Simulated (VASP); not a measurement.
# Lu3Al (Pm-3m) in VASP: a series of runs

Lu3Al is run at these levels: r2SCAN; tasks: single point.

Everything below comes from runs of VASP 6.6.1. Logs are shortened: lines on timing, memory, paths and dates and some standing lists are left out, and cuts for length are marked.

## Step 1: The cell of the first run

The structure is cubic, space group Pm-3m (No. 221). Conventional cell: a = 4.588 Å, b = 4.588 Å, c = 4.588 Å, α = 90.00°, β = 90.00°, γ = 90.00°. Within 4.3 Å of Lu (site symmetry 4/mmm) lie 8 Lu at 3.24 Å and 4 Al at 3.24 Å. Al (site symmetry m-3m) has 12 Lu at 3.24 Å within 4.3 Å.

## Step 2: Single point, r2SCAN

Contents of POSCAR:

```
Lu3Al
1.0
    4.5876695904      0.0000000000      0.0000000000
    0.0000000000      4.5876695904      0.0000000000
    0.0000000000      0.0000000000      4.5876695904
Lu Al
3 1
Direct
    0.0000000000      0.5000000000      0.5000000000
    0.5000000000      0.0000000000      0.5000000000
    0.5000000000      0.5000000000      0.0000000000
    0.0000000000      0.0000000000      0.0000000000
```

Contents of INCAR.step1:

```
SYSTEM = Lu3Al
ALGO = Normal ; EDIFF = 1E-4
ENCUT = 520 ; GGA = PE
ISMEAR = -1 ; LASPH = .True.
LCHARG = .False. ; LREAL = .False.
LWAVE = .True. ; NBANDS = 47
NELM = 60 ; PREC = Accurate
SIGMA = 0.1
```

Contents of INCAR.step2:

```
SYSTEM = Lu3Al
ALGO = Normal ; EDIFF = 1E-6
ENCUT = 520 ; ISIF = 2
ISMEAR = -1 ; ISTART = 1
LASPH = .True. ; LCHARG = .True.
LELF = .True. ; LMIXTAU = .True.
LREAL = .False. ; LVHAR = .True.
LWAVE = .False. ; METAGGA = R2SCAN
NBANDS = 47 ; NELM = 60
PREC = Accurate ; SIGMA = 0.1
```

Contents of KPOINTS:

```
k-points
0
Gamma
  5 5 5
  0 0 0
```

Potentials or basis: VASP PAW PBE potentials, release 64 (Lu, Al).

Started as:

```console
$ cat potpaw_PBE.64/Lu/POTCAR potpaw_PBE.64/Al/POTCAR > POTCAR
$ cp INCAR.step1 INCAR
$ mpirun -np 1 vasp_std > vasp.out
$ cp INCAR.step2 INCAR
$ mpirun -np 1 vasp_std > vasp.out
```

OUTCAR:

```text
SYSTEM = Lu3Al
   EDIFF = 1E-6
   ENCUT = 520
   ISIF = 2
   ISMEAR = -1
   ISTART = 1
   LASPH = .True.
   LREAL = .False.
   METAGGA = R2SCAN
   NELM = 60
   PREC = Accurate

 ion  position               nearest neighbor table
   1  0.000  0.500  0.500-   2 3.24   3 3.24   4 3.24   3 3.24   4 3.24   2 3.24   4 3.24   4 3.24
                             2 3.24   3 3.24   3 3.24   2 3.24
   2  0.500  0.000  0.500-   1 3.24   3 3.24   4 3.24   3 3.24   4 3.24   1 3.24   3 3.24   3 3.24
                             1 3.24   4 3.24   4 3.24   1 3.24
   3  0.500  0.500  0.000-   1 3.24   2 3.24   4 3.24   1 3.24   2 3.24   2 3.24   4 3.24   2 3.24
                             1 3.24   4 3.24   1 3.24   4 3.24
   4  0.000  0.000  0.000-   1 3.24   2 3.24   3 3.24   1 3.24   2 3.24   1 3.24   3 3.24   1 3.24
                             2 3.24   3 3.24   2 3.24   3 3.24

  LATTYP: Found a simple cubic cell.
 ALAT       =     4.5876695904

  Lattice vectors:

 A1 = (   4.5876695904,   0.0000000000,   0.0000000000)
 A2 = (   0.0000000000,   4.5876695904,   0.0000000000)
 A3 = (   0.0000000000,   0.0000000000,   4.5876695904)

Analysis of symmetry for initial positions (statically):
=====================================================================
 Subroutine PRICEL returns:
 Original cell was already a primitive cell.

 Routine SETGRP: Setting up the symmetry group for a
 simple cubic supercell.

 Subroutine GETGRP returns: Found 48 space group operations
 (whereof 48 operations were pure point group operations)
 out of a pool of 48 trial point group operations.

The static configuration has the point symmetry O_h .

Analysis of symmetry for dynamics (positions and initial velocities):
=====================================================================
 Subroutine PRICEL returns:
 Original cell was already a primitive cell.

 Routine SETGRP: Setting up the symmetry group for a
 simple cubic supercell.

 Subroutine GETGRP returns: Found 48 space group operations
 (whereof 48 operations were pure point group operations)
 out of a pool of 48 trial point group operations.

The dynamic configuration has the point symmetry O_h .

 Subroutine INISYM returns: Found 48 space group operations
 (whereof 48 operations are pure point group operations),
 and found     1 'primitive' translations

----------------------------------------------------------------------------------------

                                     Primitive cell

  volume of cell :      96.5554

  direct lattice vectors                    reciprocal lattice vectors
     4.587669590  0.000000000  0.000000000     0.217975593  0.000000000  0.000000000
     0.000000000  4.587669590  0.000000000     0.000000000  0.217975593  0.000000000
     0.000000000  0.000000000  4.587669590     0.000000000  0.000000000  0.217975593

  length of vectors
     4.587669590  4.587669590  4.587669590     0.217975593  0.217975593  0.217975593

  position of ions in fractional coordinates (direct lattice)
     0.000000000  0.500000000  0.500000000
     0.500000000  0.000000000  0.500000000
     0.500000000  0.500000000  0.000000000
     0.000000000  0.000000000  0.000000000

  ion indices of the primitive-cell ions
   primitive index   ion index
                 1           1
                 2           2
                 3           3
                 4           4

----------------------------------------------------------------------------------------

 KPOINTS: k-points

Automatic generation of k-mesh.
 Grid dimensions read from file:
 generate k-points for:    5    5    5

 Generating k-lattice:

  Cartesian coordinates                     Fractional coordinates (reciprocal lattice)
     0.043595119  0.000000000  0.000000000     0.200000000  0.000000000  0.000000000
     0.000000000  0.043595119  0.000000000     0.000000000  0.200000000  0.000000000
     0.000000000  0.000000000  0.043595119     0.000000000  0.000000000  0.200000000

  Length of vectors
     0.043595119  0.043595119  0.043595119

  Shift w.r.t. Gamma in fractional coordinates (k-lattice)
     0.000000000  0.000000000  0.000000000

 Subroutine IBZKPT returns following result:
 ===========================================

 Found     10 irreducible k-points:

 Following reciprocal coordinates:
            Coordinates               Weight
  0.000000  0.000000  0.000000      1.000000
  0.200000  0.000000  0.000000      6.000000
  0.400000  0.000000  0.000000      6.000000
  0.200000  0.200000  0.000000     12.000000
  0.400000  0.200000  0.000000     24.000000
  0.400000  0.400000  0.000000     12.000000
  0.200000  0.200000  0.200000      8.000000
  0.400000  0.200000  0.200000     24.000000
  0.400000  0.400000  0.200000     24.000000
  0.400000  0.400000  0.400000      8.000000
   k-points           NKPTS =     10   k-points in BZ     NKDIM =     10   number of bands    NBANDS=     47
   number of dos      NEDOS =    301   number of ions     NIONS =      4
   total plane-waves  NPLWV =  46656
   dimension x,y,z NGX =    36 NGY =   36 NGZ =   36
   dimension x,y,z NGXF=    72 NGYF=   72 NGZF=   72
   ions per type =               3   1
   NGX,Y,Z   is equivalent  to a cutoff of  13.05, 13.05, 13.05 a.u.
   NGXF,Y,Z  is equivalent  to a cutoff of  26.09, 26.09, 26.09 a.u.
 SYSTEM =  Lu3Al
   PREC   = accura    normal or accurate (medium, high low for compatibility)
   ISTART =      1    job   : 0-new  1-cont  2-samecut
   ICHARG =      0    charge: 1-file 2-atom 10-const
   ISPIN  =      1    spin polarized calculation?
   LNONCOLLINEAR =      F non collinear calculations
   LSORBIT =      F    spin-orbit coupling
   LASPH  =      T    aspherical Exc in radial PAW
   ENCUT  =  520.0 eV  38.22 Ry    6.18 a.u.   8.53  8.53  8.53*2*pi/ulx,y,z
   NELM   =     60;   NELMIN=  2; NELMDL=  0     # of ELM steps
   EDIFF  = 0.1E-05   stopping-criterion for ELM
   LREAL  =      F    real-space projection
   EDIFFG = 0.1E-04   stopping-criterion for IOM
   NSW    =      0    number of steps for IOM
   IBRION =     -1    ionic relax: 0-MD 1-quasi-New 2-CG
   NFREE  =      0    steps in history (QN), initial steepest desc. (CG)
   ISIF   =      2    stress and relaxation
   ISYM   =      2    0-nonsym 1-usesym 2-fastsym
   POTIM  = 0.5000    time-step for ionic-motion
   TEBEG  =    0.0;   TEEND  =   0.0 temperature during run
   PSTRESS=    0.0 pullay stress
   NELECT =      78.0000    total number of electrons
   NUPDOWN=      -1.0000    fix difference up-down
   EMIN   =  10.00;   EMAX   =-10.00  energy-range for DOS
   EFERMI =   0.00;   METHOD = LEGACY
   ISMEAR =    -1;   SIGMA  =   0.10  broadening in eV -4-tet -1-fermi 0-gaus
   EFERMI_NEDOS =   21; number of points for ismear=-14 and -15
   IALGO  =     38    algorithm
   IMIX   =      4    mixing-type and parameters
     AMIX     =   0.40;   BMIX     =  1.00
     AMIX_MAG =   1.60;   BMIX_MAG =  1.00
  volume/ion in A,a.u.               =      24.14       162.90
  Fermi-wavevector in a.u.,A,eV,Ry     =   1.524688  2.881242 31.629091  2.324673
  Thomas-Fermi vector in A             =   2.632961
   LORBIT       =      0    0 simple, 1 ext, 2 COOP (PROOUT), +10 PAW based schemes
   METAGGA = R2SCAN    functional components
   LHFCALC =     F    Hartree Fock is set to
   AEXX    =    0.0000 exact exchange contribution
   IVDW    =     0    specifies the selected vdW correction
   LEPSILON=     F    determine dielectric tensor
   LRPA    =     F    only Hartree local field effects (RPA)
 non-spin polarized calculation
  energy-cutoff  :      520.00
  volume of cell :       96.56
 maximum number of plane-waves:      2620
 NGX is ok and might be reduce to    36
   NGX = 17   NGY = 17   NGZ = 17

 number of electron      78.0000028 magnetization

 Free energy of the ion-electron system (eV)
  ---------------------------------------------------
  ext. energy  EPLUGINS =         0.00000000
  ---------------------------------------------------
  free energy    TOTEN  =      -121.76573480 eV

  energy without entropy =     -121.62839337  energy(sigma->0) =     -121.69706408

 E-fermi :   3.4365     XC(G=0): -11.8585

 val. band max:        3.3924380796   @ k =   0.2000   0.2000   0.2000
 cond. band min:       3.4647958469   @ k =   0.4000   0.4000   0.2000
 fundamental gap:      0.0723577674
 Fermi energy:         3.4365427256

 k-point     1 :       0.0000    0.0000    0.0000
  band No.  band energies     occupation
      1     -54.4559      2.00000
      2     -54.3835      2.00000
      3     -54.3835      2.00000
      4     -24.7789      2.00000
      5     -24.7789      2.00000
      6     -24.7789      2.00000
[... 39 lines left out ...]
     46       7.2844      0.00000
     47       8.8338      0.00000

 k-point     2 :       0.2000    0.0000    0.0000
  band No.  band energies     occupation
      1     -54.4498      2.00000
      2     -54.3896      2.00000
      3     -54.3835      2.00000
      4     -24.7471      2.00000
      5     -24.7471      2.00000
      6     -24.7292      2.00000
[... 39 lines left out ...]
     46       7.6297      0.00000
     47       8.1066      0.00000

 k-point     3 :       0.4000    0.0000    0.0000
  band No.  band energies     occupation
      1     -54.4357      2.00000
      2     -54.4036      2.00000
      3     -54.3834      2.00000
      4     -24.6817      2.00000
      5     -24.6817      2.00000
      6     -24.5922      2.00000
[... 39 lines left out ...]
     46       7.3985      0.00000
     47       7.3986      0.00000

 k-point     4 :       0.2000    0.2000    0.0000
  band No.  band energies     occupation
      1     -54.4442      2.00000
      2     -54.3918      2.00000
      3     -54.3868      2.00000
      4     -24.7710      2.00000
      5     -24.7142      2.00000
      6     -24.6417      2.00000
[... 239 lines left out ...]
     46       7.3782      0.00000
     47       7.6567      0.00000

 k-point     9 :       0.4000    0.4000    0.2000
  band No.  band energies     occupation
      1     -54.4172      2.00000
      2     -54.4051      2.00000
      3     -54.3999      2.00000
      4     -24.8705      2.00000
      5     -24.6766      2.00000
      6     -24.5855      2.00000
[... 39 lines left out ...]
     46       6.8908      0.00000
     47       7.1922      0.00000

 k-point    10 :       0.4000    0.4000    0.4000
  band No.  band energies     occupation
      1     -54.4119      2.00000
      2     -54.4050      2.00000
      3     -54.4050      2.00000
      4     -24.9757      2.00000
      5     -24.6789      2.00000
      6     -24.6733      2.00000
[... 39 lines left out ...]
     46       6.9850      0.00000
     47       6.9850      0.00000

------------------------ aborting loop because EDIFF is reached ----------------------------------------

  FORCE on cell =-STRESS in cart. coord.  units (eV):
  Direction    XX          YY          ZZ          XY          YZ          ZX
  --------------------------------------------------------------------------------------
  -------------------------------------------------------------------------------------
  Total        0.9639761      0.9639761      0.9639761     -0.0000000      0.0000000      0.0000000
  in kB       15.9955968     15.9955968     15.9955968     -0.0000000      0.0000000      0.0000000
  external PRESSURE =      15.9955968 kB  Pullay stress =       0.0000000 kB

 VOLUME and BASIS-vectors are now :
 -----------------------------------------------------------------------------
  energy-cutoff  :      520.00
  volume of cell :       96.56
      direct lattice vectors                 reciprocal lattice vectors
     4.587669590  0.000000000  0.000000000     0.217975593  0.000000000  0.000000000
     0.000000000  4.587669590  0.000000000     0.000000000  0.217975593  0.000000000
     0.000000000  0.000000000  4.587669590     0.000000000  0.000000000  0.217975593

 POSITION                                       TOTAL-FORCE (eV/Angst)
 -----------------------------------------------------------------------------------
      0.00000      2.29383      2.29383         0.000000      0.000000      0.000000
      2.29383      0.00000      2.29383         0.000000      0.000000      0.000000
      2.29383      2.29383      0.00000         0.000000      0.000000      0.000000
      0.00000      0.00000      0.00000         0.000000      0.000000      0.000000
 -----------------------------------------------------------------------------------
    total drift:                                0.000000      0.000000      0.000000

  FREE ENERGIE OF THE ION-ELECTRON SYSTEM (eV)
  ---------------------------------------------------
  free  energy   TOTEN  =      -121.7657348027 eV

  energy  without entropy=     -121.6283933657  energy(sigma->0) =     -121.69706408
```

Wall time 2 min (1 thread of AMD EPYC 9R45 (Zen 5), shared host); peak memory 0.2 GiB.

What came out:

```
Free energy            : -121.7657 eV
Pressure               : 1.6 GPa
Band gap on the k mesh : zero (bands 39 and 40 overlap by 0.94 eV)
```

Caveat: the PAW data sets were made with another functional, which shifts forces and pressure a little; spin-orbit coupling is left out, which moves the levels of the heavy elements.

## Step 3: Single point, r2SCAN

This run uses another cell than the first one, of 24.76 Å³/atom.

Contents of POSCAR:

```
Lu3Al
1.0
    4.6265500000      0.0000000000      0.0000000000
    0.0000000000      4.6265500000      0.0000000000
    0.0000000000      0.0000000000      4.6265500000
Lu Al
3 1
Direct
    0.0000000000      0.5000000000      0.5000000000
    0.5000000000      0.0000000000      0.5000000000
    0.5000000000      0.5000000000      0.0000000000
    0.0000000000      0.0000000000      0.0000000000
```

Contents of INCAR.step1:

```
PREC     = Accurate       # precision mode
ENCUT    = 520            # plane-wave cutoff, eV
ISMEAR   = -1             # smearing method
SIGMA    = 0.1            # smearing width, eV
LREAL    = False          # projectors in reciprocal space
LASPH    = True           # aspherical terms in the spheres
NELM     = 60             # most SCF steps
NBANDS   = 47             # bands
GGA      = PE             # functional
ALGO     = Normal         # electronic algorithm
EDIFF    = 1E-4           # SCF threshold, eV
LWAVE    = True           # write WAVECAR
LCHARG   = False          # write CHGCAR
```

Contents of INCAR.step2:

```
PREC     = Accurate       # precision mode
ENCUT    = 520            # plane-wave cutoff, eV
EDIFF    = 1E-6           # SCF threshold, eV
ISMEAR   = -1             # smearing method
SIGMA    = 0.1            # smearing width, eV
LREAL    = False          # projectors in reciprocal space
LASPH    = True           # aspherical terms in the spheres
NELM     = 60             # most SCF steps
ALGO     = Normal         # electronic algorithm
ISIF     = 2              # what is computed and relaxed
LWAVE    = False          # write WAVECAR
LCHARG   = False          # write CHGCAR
METAGGA  = R2SCAN         # meta-GGA
LMIXTAU  = True         
NBANDS   = 47             # bands
ISTART   = 1
```

Contents of KPOINTS:

```
Automatic mesh
0
Gamma
  5 5 5
```

Potentials or basis: VASP PAW PBE potentials, release 64 (Lu, Al).

Started as:

```console
$ cat potpaw_PBE.64/Lu/POTCAR potpaw_PBE.64/Al/POTCAR > POTCAR
$ cp INCAR.step1 INCAR
$ mpirun -np 1 vasp_std > vasp.out
$ cp INCAR.step2 INCAR
$ mpirun -np 1 vasp_std > vasp.out
```

OUTCAR:

```text
PREC = Accurate
   ENCUT = 520
   EDIFF = 1E-6
   ISMEAR = -1
   LREAL = False
   LASPH = True
   NELM = 60
   ISIF = 2
   METAGGA = R2SCAN
   ISTART = 1

 ion  position               nearest neighbor table
   1  0.000  0.500  0.500-   2 3.27   3 3.27   4 3.27   3 3.27   4 3.27   2 3.27   4 3.27   4 3.27
                             2 3.27   3 3.27   3 3.27   2 3.27
   2  0.500  0.000  0.500-   1 3.27   3 3.27   4 3.27   3 3.27   4 3.27   1 3.27   3 3.27   3 3.27
                             1 3.27   4 3.27   4 3.27   1 3.27
   3  0.500  0.500  0.000-   1 3.27   2 3.27   4 3.27   1 3.27   2 3.27   2 3.27   4 3.27   2 3.27
[... 688 lines left out ...]
  -------------------------------------------------------------------------------------
  Total        0.1660398      0.1660398      0.1660398      0.0000000      0.0000000     -0.0000000
  in kB        2.6862780      2.6862780      2.6862780      0.0000000      0.0000000     -0.0000000
  external PRESSURE =       2.6862780 kB  Pullay stress =       0.0000000 kB

 VOLUME and BASIS-vectors are now :
 -----------------------------------------------------------------------------
  energy-cutoff  :      520.00
  volume of cell :       99.03
      direct lattice vectors                 reciprocal lattice vectors
     4.626550000  0.000000000  0.000000000     0.216143779  0.000000000  0.000000000
     0.000000000  4.626550000  0.000000000     0.000000000  0.216143779  0.000000000
     0.000000000  0.000000000  4.626550000     0.000000000  0.000000000  0.216143779

 POSITION                                       TOTAL-FORCE (eV/Angst)
 -----------------------------------------------------------------------------------
      0.00000      2.31327      2.31327         0.000000      0.000000      0.000000
      2.31327      0.00000      2.31327         0.000000      0.000000      0.000000
      2.31327      2.31327      0.00000         0.000000      0.000000      0.000000
      0.00000      0.00000      0.00000         0.000000      0.000000      0.000000
 -----------------------------------------------------------------------------------
    total drift:                                0.000000      0.000000      0.000000

  FREE ENERGIE OF THE ION-ELECTRON SYSTEM (eV)
  ---------------------------------------------------
  free  energy   TOTEN  =      -121.7834615729 eV

  energy  without entropy=     -121.6464815455  energy(sigma->0) =     -121.71497156
```

OSZICAR.step1:

```text
N       E                     dE             d eps       ncg     rms          rms(c)
DAV:   1     0.694320526738E+03    0.69432E+03   -0.26520E+04  1358   0.527E+03
DAV:   2     0.822347487930E+02   -0.61209E+03   -0.58085E+03  1204   0.909E+02
DAV:   3    -0.472902799871E+01   -0.86964E+02   -0.84481E+02  1042   0.205E+02
DAV:   4    -0.178064260421E+02   -0.13077E+02   -0.12828E+02  1528   0.573E+01
DAV:   5    -0.184874195256E+02   -0.68099E+00   -0.67828E+00  1450   0.124E+01    0.700E+00
DAV:   6    -0.181472630670E+02    0.34016E+00   -0.15195E+00  1472   0.146E+01    0.298E+00
DAV:   7    -0.180895563802E+02    0.57707E-01   -0.26168E-01  1354   0.265E+00    0.795E-01
DAV:   8    -0.180840773355E+02    0.54790E-02   -0.53739E-02  1432   0.147E+00    0.288E-01
DAV:   9    -0.180847024048E+02   -0.62507E-03   -0.30475E-03  1441   0.458E-01    0.126E-01
DAV:  10    -0.180848524969E+02   -0.15009E-03   -0.98657E-04  1184   0.219E-01    0.306E-02
DAV:  11    -0.180848525899E+02   -0.93012E-07   -0.63331E-05   689   0.643E-02
   1 F= -.18084853E+02 E0= -.18012148E+02  d E =-.145410E+00
```

It took 1.8 min on 1 thread of AMD EPYC 9R45 (Zen 5), shared host; peak memory 0.2 GiB.

What came out:

```
Free energy            : -121.7835 eV
Pressure               : 0.3 GPa
Band gap on the k mesh : zero (bands 39 and 40 overlap by 0.96 eV)
```

Caveat: the PAW data sets were made with another functional, which shifts forces and pressure a little; spin-orbit coupling is left out, which moves the levels of the heavy elements.

The gap in the log of VASP goes by the Fermi energy; the results here count the filled bands.